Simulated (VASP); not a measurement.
# Si (Cm) in VASP: notebook, part 2 of 2

VASP 6.6.1. Earlier steps stand in the parts before.

### 3 Single point, PBE (atom 1 (Si) moved by (+0.600, -0.600) A along y and z)

INCAR

```
  PREC = Accurate
  ENCUT = 520
  EDIFF = 1E-7
  ISMEAR = 0
  SIGMA = 0.05
  LREAL = False
  LASPH = True
  NELM = 80
  ALGO = Normal
  ISIF = 2
  LWAVE = False
  LCHARG = False
  GGA = PE
  NBANDS = 16
```

KPOINTS

```
regular mesh
0
Gamma
  12 12 6
```

POSCAR

```
Si
1.0
    3.8313174605      0.0000000000      0.0000000000
   -1.9156587303      3.3180182508      0.0000000000
    0.0000000000      0.0000000000      6.3326220002
Si
4
Direct
    0.4237487492      0.8474974984     -0.0317379837
    0.6666666667      0.3333333333      0.5630095000
    0.3333333333      0.6666666667      0.4369905000
    0.6666666667      0.3333333333      0.9369905000
```

Potentials or basis: VASP PAW PBE potentials, release 64 (Si).

The run is started by

```bash
cat potpaw_PBE.64/Si/POTCAR > POTCAR
mpirun -np 1 vasp_std > vasp.out
```

OUTCAR:

```text
PREC = Accurate
   ENCUT = 520
   EDIFF = 1E-7
   ISMEAR = 0
   LREAL = False
   LASPH = True
   NELM = 80
   ISIF = 2
   GGA = PE

 ion  position               nearest neighbor table
   1  0.424  0.847  0.968-   4 1.62   4 2.57   4 2.57   3 3.03   2 3.03
   2  0.667  0.333  0.563-   3 2.35   3 2.35   3 2.35   4 2.37   1 3.03
   3  0.333  0.667  0.437-   2 2.35   2 2.35   2 2.35   1 3.03
   4  0.667  0.333  0.937-   1 1.62   2 2.37   1 2.57   1 2.57

  LATTYP: Found a hexagonal cell.
 ALAT       =     3.8313174605
 C/A-ratio  =     1.6528575524

  Lattice vectors:

 A1 = (   3.8313174605,   0.0000000000,   0.0000000000)
 A2 = (  -1.9156587303,   3.3180182508,   0.0000000000)
 A3 = (   0.0000000000,   0.0000000000,   6.3326220002)

Analysis of symmetry for initial positions (statically):
=====================================================================
 Subroutine PRICEL returns:
 Original cell was already a primitive cell.

 Routine SETGRP: Setting up the symmetry group for a
 hexagonal supercell.

 Subroutine GETGRP returns: Found  2 space group operations
 (whereof  2 operations were pure point group operations)
[... 171 lines left out ...]
 cond. band min:       5.5614170970   @ k =   0.0833   0.0000   0.0000
 fundamental gap:      0.0069773704
 Fermi energy:         5.5553834629

 k-point     1 :       0.0000    0.0000    0.0000
  band No.  band energies     occupation
      1      -6.8087      2.00000
      2      -4.4178      2.00000
      3      -0.5697      2.00000
      4       2.9355      2.00000
      5       4.8127      2.00000
      6       5.1362      2.00000
[... 433 lines left out ...]
      3      -1.1077      2.00000
      4       0.8016      2.00000
      5       1.2119      2.00000
      6       2.3498      2.00000
[... 8 lines left out ...]
     15      12.3263      0.00000
     16      13.3204      0.00000

 [... further k-points ...]

------------------------ aborting loop because EDIFF is reached ----------------------------------------

  FORCE on cell =-STRESS in cart. coord.  units (eV):
  Direction    XX          YY          ZZ          XY          YZ          ZX
  --------------------------------------------------------------------------------------
  -------------------------------------------------------------------------------------
  Total       -1.4301775     41.1811240     -0.6934324     -0.0000000     -4.0263623      0.0000000
  in kB      -28.4636147    819.5931192    -13.8007987     -0.0000000    -80.1332881      0.0000000
  external PRESSURE =     259.1095686 kB  Pullay stress =       0.0000000 kB

 VOLUME and BASIS-vectors are now :
 -----------------------------------------------------------------------------
  energy-cutoff  :      520.00
  volume of cell :       80.50
      direct lattice vectors                 reciprocal lattice vectors
     3.831317461  0.000000000  0.000000000     0.261006823  0.150692360  0.000000000
    -1.915658730  3.318018251  0.000000000     0.000000000  0.301384720  0.000000000
     0.000000000  0.000000000  6.332622000     0.000000000  0.000000000  0.157912473

 POSITION                                       TOTAL-FORCE (eV/Angst)
 -----------------------------------------------------------------------------------
     -0.00000      2.81201      6.13164         0.000000    -28.240545      4.811996
      1.91566      1.10601      3.56533         0.000000     -0.124114     -0.714253
     -0.00000      2.21201      2.76730        -0.000000      0.229108     -0.946821
      1.91566      1.10601      5.93361        -0.000000     28.135551     -3.150922
 -----------------------------------------------------------------------------------
    total drift:                                0.000000      0.000052     -0.000008

  FREE ENERGIE OF THE ION-ELECTRON SYSTEM (eV)
  ---------------------------------------------------
  free  energy   TOTEN  =       -13.9243470632 eV

  energy  without entropy=      -13.9222267901  energy(sigma->0) =      -13.92328693
```

OSZICAR:

```text
N       E                     dE             d eps       ncg     rms          rms(c)
DAV:   1     0.348174598973E+02    0.34817E+02   -0.59873E+03  7744   0.819E+02
DAV:   2    -0.132328525712E+02   -0.48050E+02   -0.44164E+02 10408   0.124E+02
DAV:   3    -0.153221098492E+02   -0.20893E+01   -0.20630E+01 10728   0.246E+01
DAV:   4    -0.153544068774E+02   -0.32297E-01   -0.32287E-01  9872   0.385E+00
DAV:   5    -0.153550990860E+02   -0.69221E-03   -0.69218E-03 10824   0.536E-01    0.866E+00
DAV:   6    -0.140420559368E+02    0.13130E+01   -0.15506E+00 10160   0.790E+00    0.471E+00
DAV:   7    -0.139356220646E+02    0.10643E+00   -0.84127E-01  9888   0.462E+00    0.265E+00
DAV:   8    -0.139241168484E+02    0.11505E-01   -0.79769E-02 11120   0.155E+00    0.697E-01
DAV:   9    -0.139237917311E+02    0.32512E-03   -0.63838E-03 10784   0.522E-01    0.226E-01
DAV:  10    -0.139242157384E+02   -0.42401E-03   -0.13772E-03  9736   0.210E-01    0.101E-01
DAV:  11    -0.139243007980E+02   -0.85060E-04   -0.19418E-04 10624   0.802E-02    0.429E-02
DAV:  12    -0.139243390595E+02   -0.38262E-04   -0.32137E-05  9728   0.320E-02    0.171E-02
DAV:  13    -0.139243465552E+02   -0.74956E-05   -0.86569E-06 10224   0.157E-02    0.365E-03
DAV:  14    -0.139243470411E+02   -0.48590E-06   -0.60649E-07 10352   0.425E-03    0.154E-03
DAV:  15    -0.139243470632E+02   -0.22126E-07   -0.98552E-08  8496   0.171E-03
   1 F= -.13924347E+02 E0= -.13923287E+02  d E =-.212027E-02
```

It took 2.7 min on 1 thread of AMD EPYC 9R45 (Zen 5), shared host; peak memory 0.31 GiB.

What came out:

```yaml
Free_energy: -13.9243 eV
Pressure: 25.9 GPa
Largest_force: 28.648 eV/Å
Band_gap_on_the_k_mesh: zero (bands 8 and 9 overlap by 1.29 eV)
```

Forces on the atoms (eV/Å):
```
Si    0.000 -28.241   4.812
Si    0.000  -0.124  -0.714
Si    0.000   0.229  -0.947
Si    0.000  28.136  -3.151
```

Caveat: the cell differs from its parent crystal (atom 1 (Si) moved by (+0.600, -0.600) A along y and z); the cell stands under pressure; forces of over 1 eV/Å act on the atoms, so gaps and moduli don't describe the material at rest.

### 4 Single point, PBE (atom 1 (Si) moved by (+0.600, +0.000) A along y and z)

INCAR

```
PREC     = Accurate       # precision mode
ENCUT    = 520            # plane-wave cutoff, eV
EDIFF    = 1E-7           # SCF threshold, eV
ISMEAR   = 0              # smearing method
SIGMA    = 0.05           # smearing width, eV
LREAL    = F              # projectors in reciprocal space
LASPH    = T              # aspherical terms in the spheres
NELM     = 60             # most SCF steps
ALGO     = Normal         # electronic algorithm
ISIF     = 2              # what is computed and relaxed
LWAVE    = F              # write WAVECAR
LCHARG   = F              # write CHGCAR
GGA      = PE             # functional
NBANDS   = 16             # bands
```

KPOINTS is that of step 3.

POSCAR: that of step 3 with these lines changed.

```diff
@@ -8,3 +8,3 @@
 Direct
-    0.4237487492      0.8474974984     -0.0317379837
+    0.4237487492      0.8474974984      0.0630095000
     0.6666666667      0.3333333333      0.5630095000
```

The run is started by

```bash
cat potpaw_PBE.64/Si/POTCAR > POTCAR
mpirun -np 1 vasp_std > vasp.out
```

Run time: 2.6 min. Hardware: 1 thread of AMD EPYC 9R45 (Zen 5), shared host; peak memory 0.31 GiB.

The run converged. Its results:

```yaml
Free_energy: -18.1487 eV
Pressure: 12.9 GPa
Largest_force: 15.585 eV/Å
Band_gap_on_the_k_mesh: zero (bands 8 and 9 overlap by 1.16 eV)
```

Forces on the atoms (eV/Å):
```
Si    0.000 -14.350   6.081
Si    0.000  -0.123   0.018
Si    0.000   0.555  -0.395
Si    0.000  13.919  -5.704
```

Stress tensor (GPa, compression positive):
```
 -3.27   0.00   0.00
  0.00  34.91 -18.27
  0.00 -18.27   6.96
```

Levels at points of the mesh, in eV from the Fermi level:
```tsv
k point	band 5	band 6	band 7	band 8	band 9	band 10	band 11	band 12
(0.00, 0.00, 0.00)	-1.08	-0.97	0.29	0.53	0.68	1.69	1.92	2.76
(0.50, 0.00, 0.00)	-4.81	-2.92	-2.61	-1.23	-0.38	1.71	2.55	3.01
(0.00, 0.50, 0.00)	-4.22	-3.66	-2.89	-1.20	0.76	3.00	3.22	3.53
(0.00, 0.00, 0.50)	-1.58	-0.98	-0.97	0.78	0.95	1.08	1.83	2.96
(0.50, 0.00, 0.50)	-3.21	-2.84	-2.28	-1.35	-0.12	0.93	1.31	2.06
(0.00, 0.50, 0.50)	-2.56	-2.47	-2.04	-1.97	0.11	1.07	1.50	2.52
```

Caveat: the cell differs from its parent crystal (atom 1 (Si) moved by (+0.600, +0.000) A along y and z); the cell stands under pressure; forces of over 1 eV/Å act on the atoms, so gaps and moduli don't describe the material at rest.

### 5 Summary

```tsv
cell	gap on the mesh (eV)	pressure (GPa)	largest force (eV/Å)
as given, atomic positions A	none	20.1	23.74
as given, atomic positions B	none	25.9	28.65
as given, atomic positions C	none	12.9	15.59
```

Alike in all rows: task single point; level PBE; potentials or basis VASP PAW PBE potentials, release 64 (Si); no spin polarisation; k mesh 12 × 12 × 6; cutoff (eV) 520; smearing gaussian 0.05 eV.

Caveats: the cell stands under pressure; forces of over 1 eV/Å act on the atoms, so gaps and moduli don't describe the material at rest.

Absolute energies hang on the potentials; compare differences alone.
